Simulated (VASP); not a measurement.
# TaO2 (P4_2/mnm) in VASP: notebook, part 2 of 2

VASP 6.6.1. Earlier steps stand in the parts before.

## (3) Single point, PBEsol (strain +0.040 along x and y, -0.040 along z)

The input, INCAR:

```
SYSTEM = TaO2
PREC     = Accurate       ! precision mode
ENCUT    = 520            ! plane-wave cutoff, eV
EDIFF    = 1E-6           ! SCF threshold, eV
ISMEAR   = 0              ! smearing method
SIGMA    = 0.15           ! smearing width, eV
LREAL    = .False.        ! projectors in reciprocal space
LASPH    = .True.         ! aspherical terms in the spheres
NELM     = 80             ! most SCF steps
ALGO     = Normal         ! electronic algorithm
ISIF     = 2              ! what is computed and relaxed
LWAVE    = .False.        ! write WAVECAR
LCHARG   = .False.        ! write CHGCAR
GGA      = PS             ! functional
NBANDS   = 32             ! bands
```

The input, KPOINTS:

```
Automatic mesh
0
Gamma
  10 10 16
  0 0 0
```

The input, POSCAR:

```
TaO2
1.0
    5.1489825678      0.0000000000      0.0000000000
    0.0000000000      5.1489825678      0.0000000000
    0.0000000000      0.0000000000      2.7367911739
Ta O
2 4
Direct
    0.0000000000      0.0000000000      0.5000000000
    0.5000000000      0.5000000000      0.0000000000
    0.7134360094      0.2865639906      0.5000000000
    0.2865639906      0.7134360094      0.5000000000
    0.2134360094      0.2134360094      0.0000000000
    0.7865639906      0.7865639906      0.0000000000
```

Potentials or basis: VASP PAW PBE potentials, release 64 (Ta_pv, O).

Started as:

```console
> cat potpaw_PBE.64/Ta_pv/POTCAR potpaw_PBE.64/O/POTCAR > POTCAR
> mpirun -np 1 vasp_std > vasp.out
```

OUTCAR:

```text
SYSTEM = TaO2
   PREC = Accurate
   ENCUT = 520
   EDIFF = 1E-6
   ISMEAR = 0
   LREAL = .False.
   LASPH = .True.
   NELM = 80
   ISIF = 2
   GGA = PS

 ion  position               nearest neighbor table
   1  0.000  0.000  0.500-   5 2.07   6 2.07   5 2.07   6 2.07   3 2.09   4 2.09
   2  0.500  0.500  0.000-   3 2.07   4 2.07   3 2.07   4 2.07   5 2.09   6 2.09
   3  0.713  0.287  0.500-   2 2.07   2 2.07   1 2.09
   4  0.287  0.713  0.500-   2 2.07   2 2.07   1 2.09
   5  0.213  0.213  0.000-   1 2.07   1 2.07   2 2.09
   6  0.787  0.787  0.000-   1 2.07   1 2.07   2 2.09

  LATTYP: Found a simple tetragonal cell.
 ALAT       =     5.1489825678
 C/A-ratio  =     0.5315207690

  Lattice vectors:

 A1 = (   5.1489825678,   0.0000000000,   0.0000000000)
 A2 = (   0.0000000000,   5.1489825678,   0.0000000000)
 A3 = (   0.0000000000,   0.0000000000,   2.7367911739)

Analysis of symmetry for initial positions (statically):
=====================================================================
 Subroutine PRICEL returns:
 Original cell was already a primitive cell.

[... 183 lines left out ...]
 cond. band min:       4.8068512734   @ k =   0.4000   0.2000   0.4375
 fundamental gap:      0.0105300553
 Fermi energy:         4.8003386609

 k-point     1 :       0.0000    0.0000    0.0000
  band No.  band energies     occupation
      1     -31.3813      2.00000
      2     -31.3813      2.00000
      3     -31.1427      2.00000
      4     -31.1427      2.00000
      5     -30.5489      2.00000
      6     -30.5314      2.00000
[... 829 lines left out ...]
     31      10.9390      0.00000
     32      10.9548      0.00000

 [... further k-points ...]

------------------------ aborting loop because EDIFF is reached ----------------------------------------

  FORCE on cell =-STRESS in cart. coord.  units (eV):
  Direction    XX          YY          ZZ          XY          YZ          ZX
  --------------------------------------------------------------------------------------
  -------------------------------------------------------------------------------------
  Total       -7.3846431     -7.3846431      4.1860664     -0.0000000      0.0000000      0.0000000
  in kB     -163.0630603   -163.0630603     92.4340955     -0.0000000      0.0000000      0.0000000
  external PRESSURE =     -77.8973417 kB  Pullay stress =       0.0000000 kB

 VOLUME and BASIS-vectors are now :
 -----------------------------------------------------------------------------
  energy-cutoff  :      520.00
  volume of cell :       72.56
      direct lattice vectors                 reciprocal lattice vectors
     5.148982568  0.000000000  0.000000000     0.194213126  0.000000000  0.000000000
     0.000000000  5.148982568  0.000000000     0.000000000  0.194213126  0.000000000
     0.000000000  0.000000000  2.736791174     0.000000000  0.000000000  0.365391415

 POSITION                                       TOTAL-FORCE (eV/Angst)
 -----------------------------------------------------------------------------------
      0.00000      0.00000      1.36840        -0.000000      0.000000     -0.000000
      2.57449      2.57449      0.00000        -0.000000      0.000000     -0.000000
      3.67347      1.47551      1.36840         0.213340     -0.213340     -0.000000
      1.47551      3.67347      1.36840        -0.213340      0.213340     -0.000000
      1.09898      1.09898      0.00000         0.213340      0.213340     -0.000000
      4.05000      4.05000      0.00000        -0.213340     -0.213340      0.000000
 -----------------------------------------------------------------------------------
    total drift:                               -0.000000      0.000000     -0.000000

  FREE ENERGIE OF THE ION-ELECTRON SYSTEM (eV)
  ---------------------------------------------------
  free  energy   TOTEN  =       -61.4086330817 eV

  energy  without entropy=      -61.3843900427  energy(sigma->0) =      -61.39651156
```

stdout:

```text
POSCAR found type information on POSCAR TaO
 POSCAR found :  2 types and       6 ions
 scaLAPACK will be used
 -----------------------------------------------------------------------------
|                                                                             |
|                                                                             |
|     You enforced a specific xc type in the INCAR file but a different       |
|     I HOPE YOU KNOW WHAT YOU ARE DOING!                                     |
|                                                                             |
 -----------------------------------------------------------------------------

 LDA part: xc-table for (Slater+PW92), standard interpolation
 POSCAR, INCAR and KPOINTS ok, starting setup
 FFT: planning ... GRIDC
 FFT: planning ... GRID_SOFT
 FFT: planning ... GRID
 WAVECAR not read
 entering main loop
```

Wall time 2.5 min (1 thread of AMD EPYC 9R45 (Zen 5), shared host); peak memory 0.4 GiB.

What came out:

* Free energy: -61.4086 eV
* Pressure: -7.8 GPa
* Largest force: 0.302 eV/Å
* Band gap on the k mesh: zero (bands 23 and 24 overlap by 2.86 eV)

Forces on the atoms (eV/Å):
```
Ta   0.000  0.000  0.000
Ta   0.000  0.000  0.000
O    0.213 -0.213  0.000
O   -0.213  0.213  0.000
O    0.213  0.213  0.000
O   -0.213 -0.213  0.000
```

Levels at points of the mesh, in eV from the Fermi level:
```
           k point  band 19  band 20  band 21  band 22  band 23  band 24  band 25  band 26  band 27  band 28
(0.00, 0.00, 0.00)    -3.57    -3.46    -2.94    -2.90    -1.98    -1.84     0.75     2.50     2.50     3.41
(0.50, 0.00, 0.00)    -3.53    -3.53    -3.43    -3.43    -1.12    -1.12     2.50     2.50     3.07     3.07
(0.50, 0.50, 0.00)    -4.32    -4.32    -3.17    -3.17    -1.93    -1.93     2.53     2.53     2.89     2.89
(0.00, 0.00, 0.50)    -4.64    -4.64    -4.06    -4.06     0.91     0.91     1.66     1.66     5.11     5.11
(0.50, 0.00, 0.50)    -4.58    -4.58    -3.75    -3.75    -0.51    -0.51     2.13     2.13     4.42     4.42
(0.50, 0.50, 0.50)    -4.01    -4.01    -3.52    -3.52     0.45     0.45     1.29     1.29     5.27     5.27
```

Caveat: the cell differs from its parent crystal (strain +0.040 along x and y, -0.040 along z); the cell stands under tension; the PAW data sets were made with another functional, which shifts forces and pressure a little; spin-orbit coupling is left out, which moves the levels of the heavy elements.

## (4) Single point, PBEsol (strain +0.000 along x and y, +0.040 along z)

The input, INCAR:

```
PREC     = Accurate       # precision mode
ENCUT    = 520            # plane-wave cutoff, eV
EDIFF    = 1E-7           # SCF threshold, eV
ISMEAR   = 0              # smearing method
SIGMA    = 0.15           # smearing width, eV
LREAL    = F              # projectors in reciprocal space
LASPH    = T              # aspherical terms in the spheres
NELM     = 60             # most SCF steps
ALGO     = Normal         # electronic algorithm
ISIF     = 2              # what is computed and relaxed
LWAVE    = F              # write WAVECAR
LCHARG   = F              # write CHGCAR
GGA      = PS             # functional
NBANDS   = 32             # bands
```

The input, KPOINTS:

```
regular mesh
0
Gamma
  10 10 16
```

POSCAR, as its differences from that of step 3:

```diff
@@ -2,5 +2,5 @@
 1.0
-    5.1489825678      0.0000000000      0.0000000000
-    0.0000000000      5.1489825678      0.0000000000
-    0.0000000000      0.0000000000      2.7367911739
+    4.9509447767      0.0000000000      0.0000000000
+    0.0000000000      4.9509447767      0.0000000000
+    0.0000000000      0.0000000000      2.9648571051
 Ta O
```

Potentials or basis: VASP PAW PBE potentials, release 64 (Ta_pv, O).

Started as:

```console
> cat potpaw_PBE.64/Ta_pv/POTCAR potpaw_PBE.64/O/POTCAR > POTCAR
> mpirun -np 1 vasp_std > vasp.out
```

OUTCAR:

```text
PREC = Accurate
   ENCUT = 520
   EDIFF = 1E-7
   ISMEAR = 0
   LREAL = F
   LASPH = T
   NELM = 60
   ISIF = 2
   GGA = PS

 ion  position               nearest neighbor table
   1  0.000  0.000  0.500-   3 2.01   4 2.01   5 2.10   6 2.10   5 2.10   6 2.10
   2  0.500  0.500  0.000-   5 2.01   6 2.01   3 2.10   4 2.10   3 2.10   4 2.10
   3  0.713  0.287  0.500-   1 2.01   2 2.10   2 2.10
   4  0.287  0.713  0.500-   1 2.01   2 2.10   2 2.10
   5  0.213  0.213  0.000-   2 2.01   1 2.10   1 2.10
   6  0.787  0.787  0.000-   2 2.01   1 2.10   1 2.10

  LATTYP: Found a simple tetragonal cell.
 ALAT       =     4.9509447767
 C/A-ratio  =     0.5988467331

  Lattice vectors:

 A1 = (   4.9509447767,   0.0000000000,   0.0000000000)
 A2 = (   0.0000000000,   4.9509447767,   0.0000000000)
 A3 = (   0.0000000000,   0.0000000000,   2.9648571051)

Analysis of symmetry for initial positions (statically):
=====================================================================
 Subroutine PRICEL returns:
 Original cell was already a primitive cell.

 Routine SETGRP: Setting up the symmetry group for a
 simple tetragonal supercell.

 Subroutine GETGRP returns: Found 16 space group operations
 (whereof  8 operations were pure point group operations)
 out of a pool of 16 trial point group operations.

The static configuration has the point symmetry D_2h.
 The point group associated with its full space group is D_4h.

Analysis of symmetry for dynamics (positions and initial velocities):
=====================================================================
 Subroutine PRICEL returns:
 Original cell was already a primitive cell.

 Routine SETGRP: Setting up the symmetry group for a
 simple tetragonal supercell.

 Subroutine GETGRP returns: Found 16 space group operations
 (whereof  8 operations were pure point group operations)
 out of a pool of 16 trial point group operations.

The dynamic configuration has the point symmetry D_2h.
 The point group associated with its full space group is D_4h.
[... 130 lines left out ...]
  Thomas-Fermi vector in A             =   2.528061
   LORBIT       =      0    0 simple, 1 ext, 2 COOP (PROOUT), +10 PAW based schemes
   GGA     = PS    functional components
   LHFCALC =     F    Hartree Fock is set to
   AEXX    =    0.0000 exact exchange contribution
   IVDW    =     0    specifies the selected vdW correction
   LEPSILON=     F    determine dielectric tensor
   LRPA    =     F    only Hartree local field effects (RPA)
 non-spin polarized calculation
 Gauss-broadening in eV      SIGMA  =   0.15
  energy-cutoff  :      520.00
  volume of cell :       72.67
 maximum number of plane-waves:      1990
 NGX is ok and might be reduce to    40
   NGX = 19   NGY = 19   NGZ = 11

 number of electron      45.9999979 magnetization

 Free energy of the ion-electron system (eV)
  ---------------------------------------------------
  ext. energy  EPLUGINS =         0.00000000
  ---------------------------------------------------
  free energy    TOTEN  =       -61.63940426 eV

  energy without entropy =      -61.61106307  energy(sigma->0) =      -61.62523366

 E-fermi :   5.3550     XC(G=0): -11.5345

 val. band max:        5.3415914799   @ k =   0.3000   0.1000   0.3125
 cond. band min:       5.3575285352   @ k =   0.4000   0.1000   0.3125
 fundamental gap:      0.0159370553
 Fermi energy:         5.3549910883

 k-point     1 :       0.0000    0.0000    0.0000
  band No.  band energies     occupation
      1     -31.2421      2.00000
      2     -31.2421      2.00000
      3     -30.9156      2.00000
      4     -30.9156      2.00000
      5     -30.7085      2.00000
      6     -30.6789      2.00000
[... 829 lines left out ...]
     31      10.8570      0.00000
     32      10.8685      0.00000

 [... further k-points ...]

------------------------ aborting loop because EDIFF is reached ----------------------------------------

  FORCE on cell =-STRESS in cart. coord.  units (eV):
  Direction    XX          YY          ZZ          XY          YZ          ZX
  --------------------------------------------------------------------------------------
  -------------------------------------------------------------------------------------
  Total       -2.6968317     -2.6968317     -7.1328124      0.0000000      0.0000000      0.0000000
  in kB      -59.4544684    -59.4544684   -157.2502888      0.0000000      0.0000000      0.0000000
  external PRESSURE =     -92.0530752 kB  Pullay stress =       0.0000000 kB

 VOLUME and BASIS-vectors are now :
 -----------------------------------------------------------------------------
  energy-cutoff  :      520.00
  volume of cell :       72.67
      direct lattice vectors                 reciprocal lattice vectors
     4.950944777  0.000000000  0.000000000     0.201981651  0.000000000  0.000000000
     0.000000000  4.950944777  0.000000000     0.000000000  0.201981651  0.000000000
     0.000000000  0.000000000  2.964857105     0.000000000  0.000000000  0.337284383

 POSITION                                       TOTAL-FORCE (eV/Angst)
 -----------------------------------------------------------------------------------
      0.00000      0.00000      1.48243         0.000000     -0.000000     -0.000000
      2.47547      2.47547      0.00000         0.000000     -0.000000     -0.000000
      3.53218      1.41876      1.48243        -0.306532      0.306532      0.000000
      1.41876      3.53218      1.48243         0.306532     -0.306532     -0.000000
      1.05671      1.05671      0.00000        -0.306532     -0.306532     -0.000000
      3.89423      3.89423      0.00000         0.306532      0.306532      0.000000
 -----------------------------------------------------------------------------------
    total drift:                               -0.000000      0.000000     -0.000000

  FREE ENERGIE OF THE ION-ELECTRON SYSTEM (eV)
  ---------------------------------------------------
  free  energy   TOTEN  =       -61.6394042570 eV

  energy  without entropy=      -61.6110630723  energy(sigma->0) =      -61.62523366
```

OSZICAR:

```text
N       E                     dE             d eps       ncg     rms          rms(c)
DAV:   1     0.402362573111E+03    0.40236E+03   -0.25876E+04 12104   0.147E+03
DAV:   2    -0.453069009858E+02   -0.44767E+03   -0.43119E+03 14816   0.417E+02
DAV:   3    -0.704396185339E+02   -0.25133E+02   -0.24845E+02 15040   0.984E+01
DAV:   4    -0.707609294440E+02   -0.32131E+00   -0.32046E+00 14528   0.119E+01
DAV:   5    -0.707661875996E+02   -0.52582E-02   -0.52561E-02 15696   0.128E+00    0.373E+01
DAV:   6    -0.620244214097E+02    0.87418E+01   -0.41680E+01 14112   0.399E+01    0.152E+01
DAV:   7    -0.617417472380E+02    0.28267E+00   -0.23113E+00 14048   0.926E+00    0.105E+01
DAV:   8    -0.616540498513E+02    0.87697E-01   -0.42826E-01 14928   0.512E+00    0.254E+00
DAV:   9    -0.616402139294E+02    0.13836E-01   -0.31463E-02 14216   0.136E+00    0.230E-01
DAV:  10    -0.616394204673E+02    0.79346E-03   -0.72980E-03 15072   0.569E-01    0.600E-02
DAV:  11    -0.616393876082E+02    0.32859E-04   -0.41575E-04 13896   0.130E-01    0.193E-02
DAV:  12    -0.616394035419E+02   -0.15934E-04   -0.19685E-05 15168   0.282E-02    0.489E-03
DAV:  13    -0.616394042243E+02   -0.68235E-06   -0.71236E-07 14736   0.514E-03    0.336E-03
DAV:  14    -0.616394042570E+02   -0.32747E-07   -0.19749E-07 10848   0.315E-03
   1 F= -.61639404E+02 E0= -.61625234E+02  d E =-.283412E-01
```

It took 2.6 min on 1 thread of AMD EPYC 9R45 (Zen 5), shared host; peak memory 0.41 GiB.

Results:

| Item | Value |
| --- | --- |
| Free energy | -61.6394 eV |
| Pressure | -9.2 GPa |
| Largest force | 0.434 eV/Å |
| Band gap on the k mesh | zero (bands 23 and 24 overlap by 2.56 eV) |

Forces on the atoms (eV/Å):
```
Ta   0.000  0.000  0.000
Ta   0.000  0.000  0.000
O   -0.307  0.307  0.000
O    0.307 -0.307  0.000
O   -0.307 -0.307  0.000
O    0.307  0.307  0.000
```

Caveat: the cell differs from its parent crystal (strain +0.000 along x and y, +0.040 along z); the cell stands under tension; the PAW data sets were made with another functional, which shifts forces and pressure a little; spin-orbit coupling is left out, which moves the levels of the heavy elements.

## (5) The runs side by side

| cell | gap on the mesh (eV) | pressure (GPa) | largest force (eV/Å) |
| --- | --- | --- | --- |
| a = 5.149, b = 5.149, c = 2.623 Å, 6 atoms | none | 5.1 | 0.78 |
| a = 5.149, b = 5.149, c = 2.737 Å, 6 atoms | none | -7.8 | 0.30 |
| a = 4.951, b = 4.951, c = 2.965 Å, 6 atoms | none | -9.2 | 0.43 |

Alike in all rows: task single point; level PBEsol; potentials or basis VASP PAW PBE potentials, release 64 (Ta_pv, O); no spin polarisation; k mesh 10 × 10 × 16; cutoff (eV) 520; smearing gaussian 0.15 eV.

Caveats: the PAW data sets were made with another functional, which shifts forces and pressure a little; spin-orbit coupling is left out, which moves the levels of the heavy elements; the cell stands under tension (at least some runs); the cell stands under pressure (at least some runs).

Absolute energies hang on the potentials; compare differences alone.
